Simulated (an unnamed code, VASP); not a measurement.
# Cross-check of Al2O3 (Corundum) between VASP and the unnamed code, part 2 of 2

Wanted: the spread between two codes on one cell, functional and k mesh. The cell is taken from a series of VASP runs on this material, whose earlier steps may have relaxed, scaled or displaced it; both programs get it as it stands.

VASP 6.6.1 and the unnamed code.

So far: Starting point; VASP: relaxation of cell and atoms, LDA; the unnamed code: relaxation of cell and atoms, LDA.

**4. Side by side**

Known differences besides the potentials themselves: the two LDA forms differ slightly; both relaxations stop at a tolerance, which leaves soft axes loose, and VASP keeps its plane-wave basis; the cutoff is 420 eV in the unnamed code and 520 eV in VASP; VASP's log shows a relativistic correction to its local exchange, the unnamed code's none; the unnamed code adds a Pulay correction to the stress that steers its cell, VASP none. Total energies have different zeros and are not compared.

Compared:

```csv
quantity,unnamed code,VASP,difference
volume (Å³),83.24,83.51,-0.33 %
"edge a after relaxation, in the typed setting (Å)",5.091,5.096,-0.10 %
```

The walks stopped with -0.03 GPa left in the unnamed code and -0.01 GPa in VASP; each walk ends within a tolerance, so the volume difference is uncertain by about these residues over the bulk modulus, most in soft cells.

**5. The unnamed code: zone-centre phonons, LDA**

Second derivatives magnify differences that forces hide, and they need a tight electronic threshold. The cell compared in this pair holds 84.97 Å³, against 83.51 Å³ for the pair before.

The cell is taken from a series of VASP runs on this material, whose earlier steps may have relaxed, scaled or displaced it; both programs get it as it stands.

Input file input.yaml:

```yaml
crystal:
  lattice:
    - [2.379485347, 1.3737965056, 4.3321625829]
    - [-2.379485347, 1.3737965056, 4.3321625829]
    - [0.0, -2.7475930112, 4.3321625829]
  atoms:
    - { symbol: Al, position: [0.1480313139, 0.1480313139, 0.1480313139] }
    - { symbol: Al, position: [0.3519686861, 0.3519686861, 0.3519686861] }
    - { symbol: Al, position: [0.8519686861, 0.8519686861, 0.8519686861] }
    - { symbol: Al, position: [0.6480313139, 0.6480313139, 0.6480313139] }
    - { symbol: O, position: [0.9443987837, 0.25, 0.5556012163] }
    - { symbol: O, position: [0.5556012163, 0.9443987837, 0.25] }
    - { symbol: O, position: [0.25, 0.5556012163, 0.9443987837] }
    - { symbol: O, position: [0.0556012163, 0.75, 0.4443987837] }
    - { symbol: O, position: [0.4443987837, 0.0556012163, 0.75] }
    - { symbol: O, position: [0.75, 0.4443987837, 0.0556012163] }
hamiltonian:
  xc: lda
  pseudopotentials: { kind: paw }
kpoints:
  mp_grid: { grid: [6, 6, 6] }
scf:
  occupations: { method: gaussian, width: 0.03 }
phonons:
  method: dfpt
  qpoints: [[0, 0, 0]]
```

The run is started by

```bash
> dft run input.yaml --threads 4 --pin off --max-ram 9216MiB --backend cpu --events-out ev --progress --plain --runs-dir out
```

Numbers of over 12 decimals in the logs are rounded to 6 here.

Log:

```text
[...]
Crystal: 10 atoms, lattice volume = 84.969 Å³
Basis set: ecut = 420 eV, 1653 PW (Γ), exchange–correlation on 72×72×72 points (8 copies of the dense FFT grid, shifted against one another)
Bands: 34, of which v1, the nominal top of the filled ones, is band 24 counted from 1 (23 counted from 0)
Symmetry: 12 space group operations
k-points: 112 of 216 (irreducible under 1 space group operation, time reversal used)
[...]
--- Phonons (arbitrary-q DFPT): 1 explicit q-point ---
  q = [0, 0, 0] (of the zone-centre solve; hermiticity 1.80e-7, symmetrization 6.11e-8): -0.00 0.00 0.00 297.82 366.46 366.46 374.97 374.97 387.07 407.09 419.54 419.54 425.67 425.67 435.12 435.12 514.40 550.84 550.84 560.49 560.49 560.85 589.59 611.18 611.18 622.70 674.73 724.00 724.00 728.40
  sum rule: each row above includes the acoustic sum rule's correction from the zone centre's row sums; it moved no ω² by more than (0.60 cm⁻¹)²
[key lines of the parts left out:]
SCF converged after 8 iterations
Free energy (F): -5399.828601 eV
Fermi energy:    10.473546 eV
```

Run time: 22 s. Hardware: 4 threads of Intel Xeon 6975P-C (Granite Rapids), shared host; peak memory 1.2 GiB.

**6. VASP: zone-centre phonons, LDA**

The same cell, functional (in two slightly different forms), mesh and smearing now go to VASP, with its own data sets and cutoff.

Input file INCAR:

```
SYSTEM = Al2O3
PREC = Accurate
ENCUT = 520
EDIFF = 1E-08
NELM = 100
ISMEAR = 0
SIGMA = 0.03
LREAL = .FALSE.
ALGO = Normal
GGA = CA
NBANDS = 34
LORBIT = 11
LWAVE = .FALSE.
LCHARG = .FALSE.
KPAR = 16
IBRION = 6
NFREE = 2
POTIM = 0.015
NSW = 1
ISIF = 2
```

Input file POSCAR:

```
Al2O3
1.0
    2.3794853470      1.3737965056      4.3321625829
   -2.3794853470      1.3737965056      4.3321625829
    0.0000000000     -2.7475930112      4.3321625829
Al O
4 6
Direct
    0.1480313139      0.1480313139      0.1480313139
    0.3519686861      0.3519686861      0.3519686861
    0.8519686861      0.8519686861      0.8519686861
    0.6480313139      0.6480313139      0.6480313139
    0.9443987837      0.2500000000      0.5556012163
    0.5556012163      0.9443987837      0.2500000000
    0.2500000000      0.5556012163      0.9443987837
    0.0556012163      0.7500000000      0.4443987837
    0.4443987837      0.0556012163      0.7500000000
    0.7500000000      0.4443987837      0.0556012163
```

Input file KPOINTS:

```
Automatic mesh
0
Gamma
6 6 6
0 0 0
```

The projector-augmented-wave data sets are Al and O (LDA family, release 64).

The run is started by

```bash
> mpirun -np 16 vasp_std
```

Log:

```text
[banner, memory and clock lines left out]
running   16 mpi-ranks, on    1 nodes
[...]
[... a notice as in an earlier step ...]

 LDA part: xc-table for (Slater(with rela. corr.)+CA(PZ))
 , standard interpolation
 POSCAR, INCAR and KPOINTS ok, starting setup
[...]
entering main loop
       N       E                     dE             d eps       ncg     rms          rms(c)
DAV:   1     0.216032902514E+03    0.21603E+03   -0.25629E+04  2176   0.135E+03
DAV:   2    -0.793087764657E+02   -0.29534E+03   -0.28644E+03  2768   0.290E+02
DAV:   3    -0.913922191204E+02   -0.12083E+02   -0.12045E+02  2798   0.602E+01
DAV:   4    -0.914790439647E+02   -0.86825E-01   -0.86769E-01  2712   0.593E+00
[...]
DAV:  12    -0.830868547362E+02   -0.18830E-06   -0.43953E-06  2706   0.140E-02    0.646E-03
DAV:  13    -0.830868544137E+02    0.32244E-06   -0.12398E-06  2672   0.649E-03    0.156E-03
DAV:  14    -0.830868544116E+02    0.20941E-08   -0.55583E-08  2598   0.140E-03
   1 F= -.83086854E+02 E0= -.83086854E+02  d E =-.339816E-12
[... from here on, the cycles between the ionic steps are left out ...]
   2 F= -.83084673E+02 E0= -.83084673E+02  d E =-.174398E-11
   3 F= -.83084643E+02 E0= -.83084643E+02  d E =-.223487E-11
   4 F= -.83084760E+02 E0= -.83084760E+02  d E =-.670129E-13
   5 F= -.83084837E+02 E0= -.83084837E+02  d E =-.269681E-11
   6 F= -.83084839E+02 E0= -.83084839E+02  d E =-.109497E-14
   7 F= -.83084803E+02 E0= -.83084803E+02  d E =-.450186E-26
   8 F= -.83085134E+02 E0= -.83085134E+02  d E =-.826736E-12
   9 F= -.83085134E+02 E0= -.83085134E+02  d E =-.825393E-12
 Finite differences progress:
  Degree of freedom:   4/  4
  Displacement:        2/  2
  Total:               8/  8
```

Hardware: 16 MPI ranks of Intel Xeon Platinum 8375C at 2.90GHz (Ice Lake), shared host.

From OUTCAR (step 6):

```text
  FREE ENERGIE OF THE ION-ELECTRON SYSTEM (eV)
  ---------------------------------------------------
  free  energy   TOTEN  =       -83.0851337365 eV

  energy  without entropy=      -83.0851337365  energy(sigma->0) =      -83.08513374

[... 1 part as in an earlier step ...]

[... 1 further part left out ...]
[key lines of the parts left out:]
E-fermi :   5.9435
```

**7. Side by side**

What differs besides the data sets and the points named for the pairs above, as far as they apply: VASP uses finite displacements, the unnamed code perturbation theory. Total energies have different zeros and are not compared.

The two programs side by side:

```csv
quantity,unnamed code,VASP,difference
optical mode 1 (cm⁻¹),297.8,303.0,-1.71 %
optical mode 2 to 3 (cm⁻¹),366.5,368.4,-0.52 %
optical mode 4 to 5 (cm⁻¹),375.0,378.8,-1.02 %
optical mode 6 (cm⁻¹),387.1,390.1,-0.79 %
optical mode 7 (cm⁻¹),407.1,411.1,-0.96 %
optical mode 8 to 9 (cm⁻¹),419.5,424.9,-1.25 %
optical mode 10 to 11 (cm⁻¹),425.7,430.6,-1.14 %
optical mode 12 to 13 (cm⁻¹),435.1,438.7,-0.81 %
optical mode 14 (cm⁻¹),514.4,517.1,-0.53 %
optical mode 15 to 16 (cm⁻¹),550.8,560.1,-1.66 %
optical mode 17 to 18 (cm⁻¹),560.5,564.6,-0.72 %
optical mode 19 (cm⁻¹),560.9,570.7,-1.72 %
optical mode 20 (cm⁻¹),589.6,591.2,-0.28 %
optical mode 21 to 22 (cm⁻¹),611.2,618.1,-1.12 %
optical mode 23 (cm⁻¹),622.7,629.4,-1.07 %
optical mode 24 (cm⁻¹),674.7,677.9,-0.47 %
optical mode 25 to 26 (cm⁻¹),724.0,733.1,-1.24 %
optical mode 27 (cm⁻¹),728.4,733.7,-0.73 %
```

Modes are paired by rising frequency and degeneracy, not by their patterns, so a pair may still set unlike modes beside each other.

**8. Outcome**

```json
{
 "difference in volume (relaxation of cell and atoms, LDA)": "-0.33 %",
 "r.m.s. difference of the optical zone-centre modes, each program's sorted by frequency (zone-centre phonons, LDA)": "5.7 cm⁻¹",
 "difference in optical mode 19 (zone-centre phonons, LDA)": "-1.7 %"
}
```

The difference in volume is -0.33 % (relaxation of cell and atoms, LDA), within the 1.2 % picked in this series as the mark of a large difference, as far as the stopping tolerances let one tell. Among the rows given in per cent, the largest difference of the zone-centre phonons, LDA pair is in optical mode 19, -1.7 %. Such differences can come from data sets, numerical settings and the points named under the comparisons, not from the functional's error against experiment.

[Lines on the potential files, build, host, timing and source positions are cut from VASP's logs without a mark.]

[Logs are printed without paths, hosts, clocks, repeated set-up lines and the standing remarks that a program may print on its own settings, such as how far it seeks lower states.]

[Hosts, paths, dates, database ids (printed as entryN), source tags and the programs' standing remarks are cut or masked in the printed files.]
